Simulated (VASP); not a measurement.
# SmCu (Pm-3m) in VASP: notebook, part 15 of 19

VASP 6.6.1. The steps go on from the part before.

## (179) Equation of state, PBE, collinear spin, ferromagnetic start, 22.49 Å³/atom

File INCAR:

```
ADDGRID  = F            
ALGO     = Normal         # electronic algorithm
EDIFF    = 1E-4           # SCF threshold, eV
ENCUT    = 460            # plane-wave cutoff, eV
GGA      = PE             # functional
ISIF     = 2              # what is computed and relaxed
ISMEAR   = 1              # smearing method
ISPIN    = 2              # spin polarisation
LASPH    = T              # aspherical terms in the spheres
LCHARG   = F              # write CHGCAR
LMAXMIX  = 6              # l up to which the mixer works
LORBIT   = 11             # projections on sites
LREAL    = F              # projectors in reciprocal space
LWAVE    = F              # write WAVECAR
MAGMOM   = 5 0.6          # initial moments
NELM     = 100            # most SCF steps
PREC     = Accurate       # precision mode
SIGMA    = 0.15           # smearing width, eV
```

File KPOINTS:

```
k-points
0
Gamma
  14 14 14
```

File POSCAR:

```
SmCu
1.0
    3.5564447913      0.0000000000      0.0000000000
    0.0000000000      3.5564447913      0.0000000000
    0.0000000000      0.0000000000      3.5564447913
Sm Cu
1 1
Direct
    0.5000000000      0.5000000000      0.5000000000
    0.0000000000      0.0000000000      0.0000000000
```

On the command line:

```
$ cat potpaw_PBE.64/Sm_3/POTCAR potpaw_PBE.64/Cu_pv/POTCAR > POTCAR
$ mpirun -np 1 vasp_std > vasp.out
```

It took 80 s on 1 thread of Intel Xeon 6975P-C (Granite Rapids), shared host; peak memory 0.28 GiB.

These settings aren't checked as converged: the numbers below hold their error.

Results:

| Property | Result |
| --- | --- |
| Free energy | -8.7733 eV |
| Pressure | 0.8 GPa |
| Band gap on the k mesh | none (metal or under the smearing width) |
| Net moment | 0.00 μB per cell |
| Valence electrons inside the program's atomic spheres | Sm 9.03; Cu 15.32 |

Caveat: the cutoff is under 1.25 times the usual one of these potentials, so pressure, stress and relaxed cells hold a basis-set (Pulay) error; the magnetic or orbital state may not be the lowest; spin-orbit coupling is left out, which moves the levels of the heavy elements; the 4f electrons are frozen in the core as for a trivalent ion, so they carry no moment and show no levels.

## (180) Equation of state, PBE, collinear spin, ferromagnetic start, 21.18 Å³/atom

Changes to INCAR since step 179:

```diff
@@ -2,3 +2,3 @@
 ALGO     = Normal         # electronic algorithm
-EDIFF    = 1E-4           # SCF threshold, eV
+EDIFF    = 1E-5           # SCF threshold, eV
 ENCUT    = 460            # plane-wave cutoff, eV
```

KPOINTS is that of step 179.

File POSCAR:

```
SmCu
1.0
    3.4860015387      0.0000000000      0.0000000000
    0.0000000000      3.4860015387      0.0000000000
    0.0000000000      0.0000000000      3.4860015387
Sm Cu
1 1
Direct
    0.5000000000      0.5000000000      0.5000000000
    0.0000000000      0.0000000000      0.0000000000
```

Potentials or basis: VASP PAW PBE potentials, release 64 (Sm_3, Cu_pv), 4f in core.

On the command line:

```
$ cat potpaw_PBE.64/Sm_3/POTCAR potpaw_PBE.64/Cu_pv/POTCAR > POTCAR
$ mpirun -np 1 vasp_std > vasp.out
```

It took 52 s on 1 thread of Intel Xeon 6975P-C (Granite Rapids), shared host; peak memory 0.25 GiB.

The run converged, but some of its settings lie outside the range that counts as converged, so its numbers aren't taken as properties of the crystal.

What came out:

```
Free energy                                           : -8.7468 eV
Pressure                                              : 3.7 GPa
Band gap on the k mesh                                : none (metal or under the smearing width)
Net moment                                            : 0.00 μB per cell
Valence electrons inside the program's atomic spheres : Sm 9.10; Cu 15.34
```

Caveat: the cutoff is under 1.25 times the usual one of these potentials, so pressure, stress and relaxed cells hold a basis-set (Pulay) error; the magnetic or orbital state may not be the lowest; spin-orbit coupling is left out, which moves the levels of the heavy elements; the 4f electrons are frozen in the core as for a trivalent ion, so they carry no moment and show no levels.

## (181) Equation of state, PBE, collinear spin, ferromagnetic start, 22.49 Å³/atom

INCAR is that of step 180.

KPOINTS is that of step 180.

File POSCAR:

```
SmCu
1.0
    3.5564447913      0.0000000000      0.0000000000
    0.0000000000      3.5564447913      0.0000000000
    0.0000000000      0.0000000000      3.5564447913
Sm Cu
1 1
Direct
    0.5000000000      0.5000000000      0.5000000000
    0.0000000000      0.0000000000      0.0000000000
```

On the command line:

```
$ cat potpaw_PBE.64/Sm_3/POTCAR potpaw_PBE.64/Cu_pv/POTCAR > POTCAR
$ mpirun -np 1 vasp_std > vasp.out
```

It took 98 s on 1 thread of Intel Xeon 6975P-C (Granite Rapids), shared host; peak memory 0.28 GiB.

The run converged, but some of its settings lie outside the range that counts as converged, so its numbers aren't taken as properties of the crystal.

What came out:

| Quantity | Value |
| --- | --- |
| Free energy | -8.7733 eV |
| Pressure | -0.6 GPa |
| Band gap on the k mesh | none (metal or under the smearing width) |
| Net moment | 0.00 μB per cell |
| Valence electrons inside the program's atomic spheres | Sm 9.03; Cu 15.32 |

Caveat: the cutoff is under 1.25 times the usual one of these potentials, so pressure, stress and relaxed cells hold a basis-set (Pulay) error; the magnetic or orbital state may not be the lowest; spin-orbit coupling is left out, which moves the levels of the heavy elements; the 4f electrons are frozen in the core as for a trivalent ion, so they carry no moment and show no levels.

## (182) Equation of state, PBE, collinear spin, ferromagnetic start, 21.18 Å³/atom

Changes to INCAR since step 181:

```diff
@@ -1,4 +1,4 @@
-ADDGRID  = F            
+ADDGRID  = T            
 ALGO     = Normal         # electronic algorithm
-EDIFF    = 1E-5           # SCF threshold, eV
+EDIFF    = 1E-6           # SCF threshold, eV
 ENCUT    = 460            # plane-wave cutoff, eV
```

KPOINTS is that of step 181.

File POSCAR:

```
SmCu
1.0
    3.4860015387      0.0000000000      0.0000000000
    0.0000000000      3.4860015387      0.0000000000
    0.0000000000      0.0000000000      3.4860015387
Sm Cu
1 1
Direct
    0.5000000000      0.5000000000      0.5000000000
    0.0000000000      0.0000000000      0.0000000000
```

On the command line:

```
$ cat potpaw_PBE.64/Sm_3/POTCAR potpaw_PBE.64/Cu_pv/POTCAR > POTCAR
$ mpirun -np 1 vasp_std > vasp.out
```

Wall time 65 s (1 thread of Intel Xeon 6975P-C (Granite Rapids), shared host); peak memory 0.32 GiB.

These settings aren't checked as converged: the numbers below hold their error.

What came out:

- Free energy: -8.7465 eV
- Pressure: 3.8 GPa
- Band gap on the k mesh: none (metal or under the smearing width)
- Net moment: 0.00 μB per cell
- Valence electrons inside the program's atomic spheres: Sm 9.10; Cu 15.34

Caveat: the cutoff is under 1.25 times the usual one of these potentials, so pressure, stress and relaxed cells hold a basis-set (Pulay) error; the magnetic or orbital state may not be the lowest; spin-orbit coupling is left out, which moves the levels of the heavy elements; the 4f electrons are frozen in the core as for a trivalent ion, so they carry no moment and show no levels.

## (183) Equation of state, PBE, collinear spin, ferromagnetic start, 22.49 Å³/atom

INCAR is that of step 182.

KPOINTS is that of step 182.

File POSCAR:

```
SmCu
1.0
    3.5564447913      0.0000000000      0.0000000000
    0.0000000000      3.5564447913      0.0000000000
    0.0000000000      0.0000000000      3.5564447913
Sm Cu
1 1
Direct
    0.5000000000      0.5000000000      0.5000000000
    0.0000000000      0.0000000000      0.0000000000
```

Potentials or basis: VASP PAW PBE potentials, release 64 (Sm_3, Cu_pv), 4f in core.

On the command line:

```
$ cat potpaw_PBE.64/Sm_3/POTCAR potpaw_PBE.64/Cu_pv/POTCAR > POTCAR
$ mpirun -np 1 vasp_std > vasp.out
```

It took 2 min on 1 thread of Intel Xeon 6975P-C (Granite Rapids), shared host; peak memory 0.39 GiB.

These settings aren't checked as converged: the numbers below hold their error.

What came out:

| Quantity | Value |
| --- | --- |
| Free energy | -8.7732 eV |
| Pressure | -0.5 GPa |
| Band gap on the k mesh | none (metal or under the smearing width) |
| Net moment | 0.00 μB per cell |
| Valence electrons inside the program's atomic spheres | Sm 9.03; Cu 15.32 |

Caveat: the cutoff is under 1.25 times the usual one of these potentials, so pressure, stress and relaxed cells hold a basis-set (Pulay) error; the magnetic or orbital state may not be the lowest; spin-orbit coupling is left out, which moves the levels of the heavy elements; the 4f electrons are frozen in the core as for a trivalent ion, so they carry no moment and show no levels.

## (184) Equation of state, PBE, collinear spin, ferromagnetic start, 21.18 Å³/atom

Changes to INCAR since step 183:

```diff
@@ -1,2 +1,2 @@
-ADDGRID  = T            
+ADDGRID  = F            
 ALGO     = Normal         # electronic algorithm
@@ -8,3 +8,3 @@
 ISPIN    = 2              # spin polarisation
-LASPH    = T              # aspherical terms in the spheres
+LASPH    = F              # aspherical terms in the spheres
 LCHARG   = F              # write CHGCAR
```

KPOINTS is that of step 183.

File POSCAR:

```
SmCu
1.0
    3.4860015387      0.0000000000      0.0000000000
    0.0000000000      3.4860015387      0.0000000000
    0.0000000000      0.0000000000      3.4860015387
Sm Cu
1 1
Direct
    0.5000000000      0.5000000000      0.5000000000
    0.0000000000      0.0000000000      0.0000000000
```

On the command line:

```
$ cat potpaw_PBE.64/Sm_3/POTCAR potpaw_PBE.64/Cu_pv/POTCAR > POTCAR
$ mpirun -np 1 vasp_std > vasp.out
```

Run time: 50 s. Hardware: 1 thread of Intel Xeon 6975P-C (Granite Rapids), shared host; peak memory 0.25 GiB.

These settings aren't checked as converged: the numbers below hold their error.

What came out:

* Free energy: -8.7466 eV
* Pressure: 3.8 GPa
* Band gap on the k mesh: none (metal or under the smearing width)
* Net moment: 0.00 μB per cell
* Valence electrons inside the program's atomic spheres: Sm 9.10; Cu 15.34

Caveat: the cutoff is under 1.25 times the usual one of these potentials, so pressure, stress and relaxed cells hold a basis-set (Pulay) error; the magnetic or orbital state may not be the lowest; spin-orbit coupling is left out, which moves the levels of the heavy elements; the 4f electrons are frozen in the core as for a trivalent ion, so they carry no moment and show no levels.

## (185) Equation of state, PBE, collinear spin, ferromagnetic start, 22.49 Å³/atom

INCAR is that of step 184.

KPOINTS is that of step 184.

File POSCAR:

```
SmCu
1.0
    3.5564447913      0.0000000000      0.0000000000
    0.0000000000      3.5564447913      0.0000000000
    0.0000000000      0.0000000000      3.5564447913
Sm Cu
1 1
Direct
    0.5000000000      0.5000000000      0.5000000000
    0.0000000000      0.0000000000      0.0000000000
```

On the command line:

```
$ cat potpaw_PBE.64/Sm_3/POTCAR potpaw_PBE.64/Cu_pv/POTCAR > POTCAR
$ mpirun -np 1 vasp_std > vasp.out
```

It took 1.7 min on 1 thread of Intel Xeon 6975P-C (Granite Rapids), shared host; peak memory 0.28 GiB.

The run converged, but some of its settings lie outside the range that counts as converged, so its numbers aren't taken as properties of the crystal.

Results:

- Free energy: -8.7732 eV
- Pressure: -0.5 GPa
- Band gap on the k mesh: none (metal or under the smearing width)
- Net moment: 0.00 μB per cell
- Valence electrons inside the program's atomic spheres: Sm 9.03; Cu 15.32

Caveat: the cutoff is under 1.25 times the usual one of these potentials, so pressure, stress and relaxed cells hold a basis-set (Pulay) error; the magnetic or orbital state may not be the lowest; spin-orbit coupling is left out, which moves the levels of the heavy elements; the 4f electrons are frozen in the core as for a trivalent ion, so they carry no moment and show no levels.

## (186) Equation of state, PBE, collinear spin, ferromagnetic start, 21.18 Å³/atom

File INCAR:

```
ADDGRID  = F            
ALGO     = Normal         # electronic algorithm
EDIFF    = 1E-4           # SCF threshold, eV
ENCUT    = 460            # plane-wave cutoff, eV
GGA      = PE             # functional
ISIF     = 2              # what is computed and relaxed
ISMEAR   = 1              # smearing method
ISPIN    = 2              # spin polarisation
LASPH    = T              # aspherical terms in the spheres
LCHARG   = F              # write CHGCAR
LMAXMIX  = 6              # l up to which the mixer works
LORBIT   = 11             # projections on sites
LREAL    = Auto         
LWAVE    = F              # write WAVECAR
MAGMOM   = 5 0.6          # initial moments
NELM     = 100            # most SCF steps
PREC     = Normal         # precision mode
SIGMA    = 0.15           # smearing width, eV
```

KPOINTS is that of step 185.

File POSCAR:

```
SmCu
1.0
    3.4860015387      0.0000000000      0.0000000000
    0.0000000000      3.4860015387      0.0000000000
    0.0000000000      0.0000000000      3.4860015387
Sm Cu
1 1
Direct
    0.5000000000      0.5000000000      0.5000000000
    0.0000000000      0.0000000000      0.0000000000
```

Potentials or basis: VASP PAW PBE potentials, release 64 (Sm_3, Cu_pv), 4f in core.

On the command line:

```
$ cat potpaw_PBE.64/Sm_3/POTCAR potpaw_PBE.64/Cu_pv/POTCAR > POTCAR
$ mpirun -np 1 vasp_std > vasp.out
```

Run time: 48 s. Hardware: 1 thread of Intel Xeon 6975P-C (Granite Rapids), shared host; peak memory 0.2 GiB.

The run converged, but some of its settings lie outside the range that counts as converged, so its numbers aren't taken as properties of the crystal.

What came out:

```yaml
Free_energy: -8.7471 eV
Pressure: 5.5 GPa
Band_gap_on_the_k_mesh: none (metal or under the smearing width)
Net_moment: 0.00 μB per cell
Valence_electrons_inside_the_program's_atomic_spheres: Sm 9.10; Cu 15.35
```

Caveat: the cutoff is under 1.25 times the usual one of these potentials, so pressure, stress and relaxed cells hold a basis-set (Pulay) error; the magnetic or orbital state may not be the lowest; spin-orbit coupling is left out, which moves the levels of the heavy elements; the 4f electrons are frozen in the core as for a trivalent ion, so they carry no moment and show no levels.

## (187) Equation of state, PBE, collinear spin, ferromagnetic start, 22.49 Å³/atom

INCAR is that of step 186.

KPOINTS is that of step 186.

File POSCAR:

```
SmCu
1.0
    3.5564447913      0.0000000000      0.0000000000
    0.0000000000      3.5564447913      0.0000000000
    0.0000000000      0.0000000000      3.5564447913
Sm Cu
1 1
Direct
    0.5000000000      0.5000000000      0.5000000000
    0.0000000000      0.0000000000      0.0000000000
```

On the command line:

```
$ cat potpaw_PBE.64/Sm_3/POTCAR potpaw_PBE.64/Cu_pv/POTCAR > POTCAR
$ mpirun -np 1 vasp_std > vasp.out
```

Wall time 55 s (1 thread of Intel Xeon 6975P-C (Granite Rapids), shared host); peak memory 0.22 GiB.

These settings aren't checked as converged: the numbers below hold their error.

What came out:

* Free energy: -8.7752 eV
* Pressure: 0.8 GPa
* Band gap on the k mesh: none (metal or under the smearing width)
* Net moment: 0.00 μB per cell
* Valence electrons inside the program's atomic spheres: Sm 9.03; Cu 15.32

Caveat: the cutoff is under 1.25 times the usual one of these potentials, so pressure, stress and relaxed cells hold a basis-set (Pulay) error; the magnetic or orbital state may not be the lowest; spin-orbit coupling is left out, which moves the levels of the heavy elements; the 4f electrons are frozen in the core as for a trivalent ion, so they carry no moment and show no levels.

## (188) Equation of state, PBE, collinear spin, ferromagnetic start, 21.18 Å³/atom

File INCAR:

```
ADDGRID  = F            
ALGO     = Normal         # electronic algorithm
EDIFF    = 1E-6           # SCF threshold, eV
ENCUT    = 650            # plane-wave cutoff, eV
GGA      = PE             # functional
ISIF     = 2              # what is computed and relaxed
ISMEAR   = 1              # smearing method
ISPIN    = 2              # spin polarisation
LASPH    = T              # aspherical terms in the spheres
LCHARG   = F              # write CHGCAR
LMAXMIX  = 6              # l up to which the mixer works
LORBIT   = 11             # projections on sites
LREAL    = F              # projectors in reciprocal space
LWAVE    = F              # write WAVECAR
MAGMOM   = 5 0.6          # initial moments
NELM     = 100            # most SCF steps
PREC     = Accurate       # precision mode
SIGMA    = 0.15           # smearing width, eV
```

File KPOINTS:

```
k-points
0
Gamma
  12 12 12
```

File POSCAR:

```
SmCu
1.0
    3.4860015387      0.0000000000      0.0000000000
    0.0000000000      3.4860015387      0.0000000000
    0.0000000000      0.0000000000      3.4860015387
Sm Cu
1 1
Direct
    0.5000000000      0.5000000000      0.5000000000
    0.0000000000      0.0000000000      0.0000000000
```

On the command line:

```
$ cat potpaw_PBE.64/Sm_3/POTCAR potpaw_PBE.64/Cu_pv/POTCAR > POTCAR
$ mpirun -np 1 vasp_std > vasp.out
```

Wall time 1.8 min (1 thread of Intel Xeon 6975P-C (Granite Rapids), shared host); peak memory 0.31 GiB.

These settings aren't checked as converged: the numbers below hold their error.

Results:

| Quantity | Value |
| --- | --- |
| Free energy | -8.7352 eV |
| Pressure | 3.8 GPa |
| Band gap on the k mesh | none (metal or under the smearing width) |
| Net moment | 0.00 μB per cell |
| Valence electrons inside the program's atomic spheres | Sm 9.10; Cu 15.35 |

Caveat: the magnetic or orbital state may not be the lowest; spin-orbit coupling is left out, which moves the levels of the heavy elements; the 4f electrons are frozen in the core as for a trivalent ion, so they carry no moment and show no levels.

## (189) Equation of state, PBE, collinear spin, ferromagnetic start, 22.49 Å³/atom

INCAR is that of step 188.

KPOINTS is that of step 188.

File POSCAR:

```
SmCu
1.0
    3.5564447913      0.0000000000      0.0000000000
    0.0000000000      3.5564447913      0.0000000000
    0.0000000000      0.0000000000      3.5564447913
Sm Cu
1 1
Direct
    0.5000000000      0.5000000000      0.5000000000
    0.0000000000      0.0000000000      0.0000000000
```

Potentials or basis: VASP PAW PBE potentials, release 64 (Sm_3, Cu_pv), 4f in core.

On the command line:

```
$ cat potpaw_PBE.64/Sm_3/POTCAR potpaw_PBE.64/Cu_pv/POTCAR > POTCAR
$ mpirun -np 1 vasp_std > vasp.out
```

It took 1.8 min on 1 thread of Intel Xeon 6975P-C (Granite Rapids), shared host; peak memory 0.32 GiB.

The run converged, but some of its settings lie outside the range that counts as converged, so its numbers aren't taken as properties of the crystal.

What came out:

| Item | Value |
| --- | --- |
| Free energy | -8.7616 eV |
| Pressure | -0.4 GPa |
| Band gap on the k mesh | none (metal or under the smearing width) |
| Net moment | 0.00 μB per cell |
| Valence electrons inside the program's atomic spheres | Sm 9.03; Cu 15.33 |

Caveat: the magnetic or orbital state may not be the lowest; spin-orbit coupling is left out, which moves the levels of the heavy elements; the 4f electrons are frozen in the core as for a trivalent ion, so they carry no moment and show no levels.

## (190) Equation of state, PBE, collinear spin, ferromagnetic start, 21.18 Å³/atom

Changes to INCAR since step 189:

```diff
@@ -3,3 +3,3 @@
 EDIFF    = 1E-6           # SCF threshold, eV
-ENCUT    = 650            # plane-wave cutoff, eV
+ENCUT    = 520            # plane-wave cutoff, eV
 GGA      = PE             # functional
```

File KPOINTS:

```
k-points
0
Gamma
  14 14 14
```

File POSCAR:

```
SmCu
1.0
    3.4860015387      0.0000000000      0.0000000000
    0.0000000000      3.4860015387      0.0000000000
    0.0000000000      0.0000000000      3.4860015387
Sm Cu
1 1
Direct
    0.5000000000      0.5000000000      0.5000000000
    0.0000000000      0.0000000000      0.0000000000
```

On the command line:

```
$ cat potpaw_PBE.64/Sm_3/POTCAR potpaw_PBE.64/Cu_pv/POTCAR > POTCAR
$ mpirun -np 1 vasp_std > vasp.out
```

Wall time 1.7 min (1 thread of Intel Xeon 6975P-C (Granite Rapids), shared host); peak memory 0.29 GiB.

These settings aren't checked as converged: the numbers below hold their error.

Results:

```yaml
Free_energy: -8.7390 eV
Pressure: 3.4 GPa
Band_gap_on_the_k_mesh: none (metal or under the smearing width)
Net_moment: 0.00 μB per cell
Valence_electrons_inside_the_program's_atomic_spheres: Sm 9.10; Cu 15.35
```

Caveat: the magnetic or orbital state may not be the lowest; spin-orbit coupling is left out, which moves the levels of the heavy elements; the 4f electrons are frozen in the core as for a trivalent ion, so they carry no moment and show no levels.

## (191) Equation of state, PBE, collinear spin, ferromagnetic start, 22.49 Å³/atom

INCAR is that of step 190.

KPOINTS is that of step 190.

File POSCAR:

```
SmCu
1.0
    3.5564447913      0.0000000000      0.0000000000
    0.0000000000      3.5564447913      0.0000000000
    0.0000000000      0.0000000000      3.5564447913
Sm Cu
1 1
Direct
    0.5000000000      0.5000000000      0.5000000000
    0.0000000000      0.0000000000      0.0000000000
```

On the command line:

```
$ cat potpaw_PBE.64/Sm_3/POTCAR potpaw_PBE.64/Cu_pv/POTCAR > POTCAR
$ mpirun -np 1 vasp_std > vasp.out
```

It took 1.7 min on 1 thread of Intel Xeon 6975P-C (Granite Rapids), shared host; peak memory 0.3 GiB.

These settings aren't checked as converged: the numbers below hold their error.

What came out:

```yaml
Free_energy: -8.7660 eV
Pressure: -0.9 GPa
Band_gap_on_the_k_mesh: none (metal or under the smearing width)
Net_moment: 0.00 μB per cell
Valence_electrons_inside_the_program's_atomic_spheres: Sm 9.03; Cu 15.33
```

Caveat: the magnetic or orbital state may not be the lowest; spin-orbit coupling is left out, which moves the levels of the heavy elements; the 4f electrons are frozen in the core as for a trivalent ion, so they carry no moment and show no levels.

(Continued in part 16 of 19.)
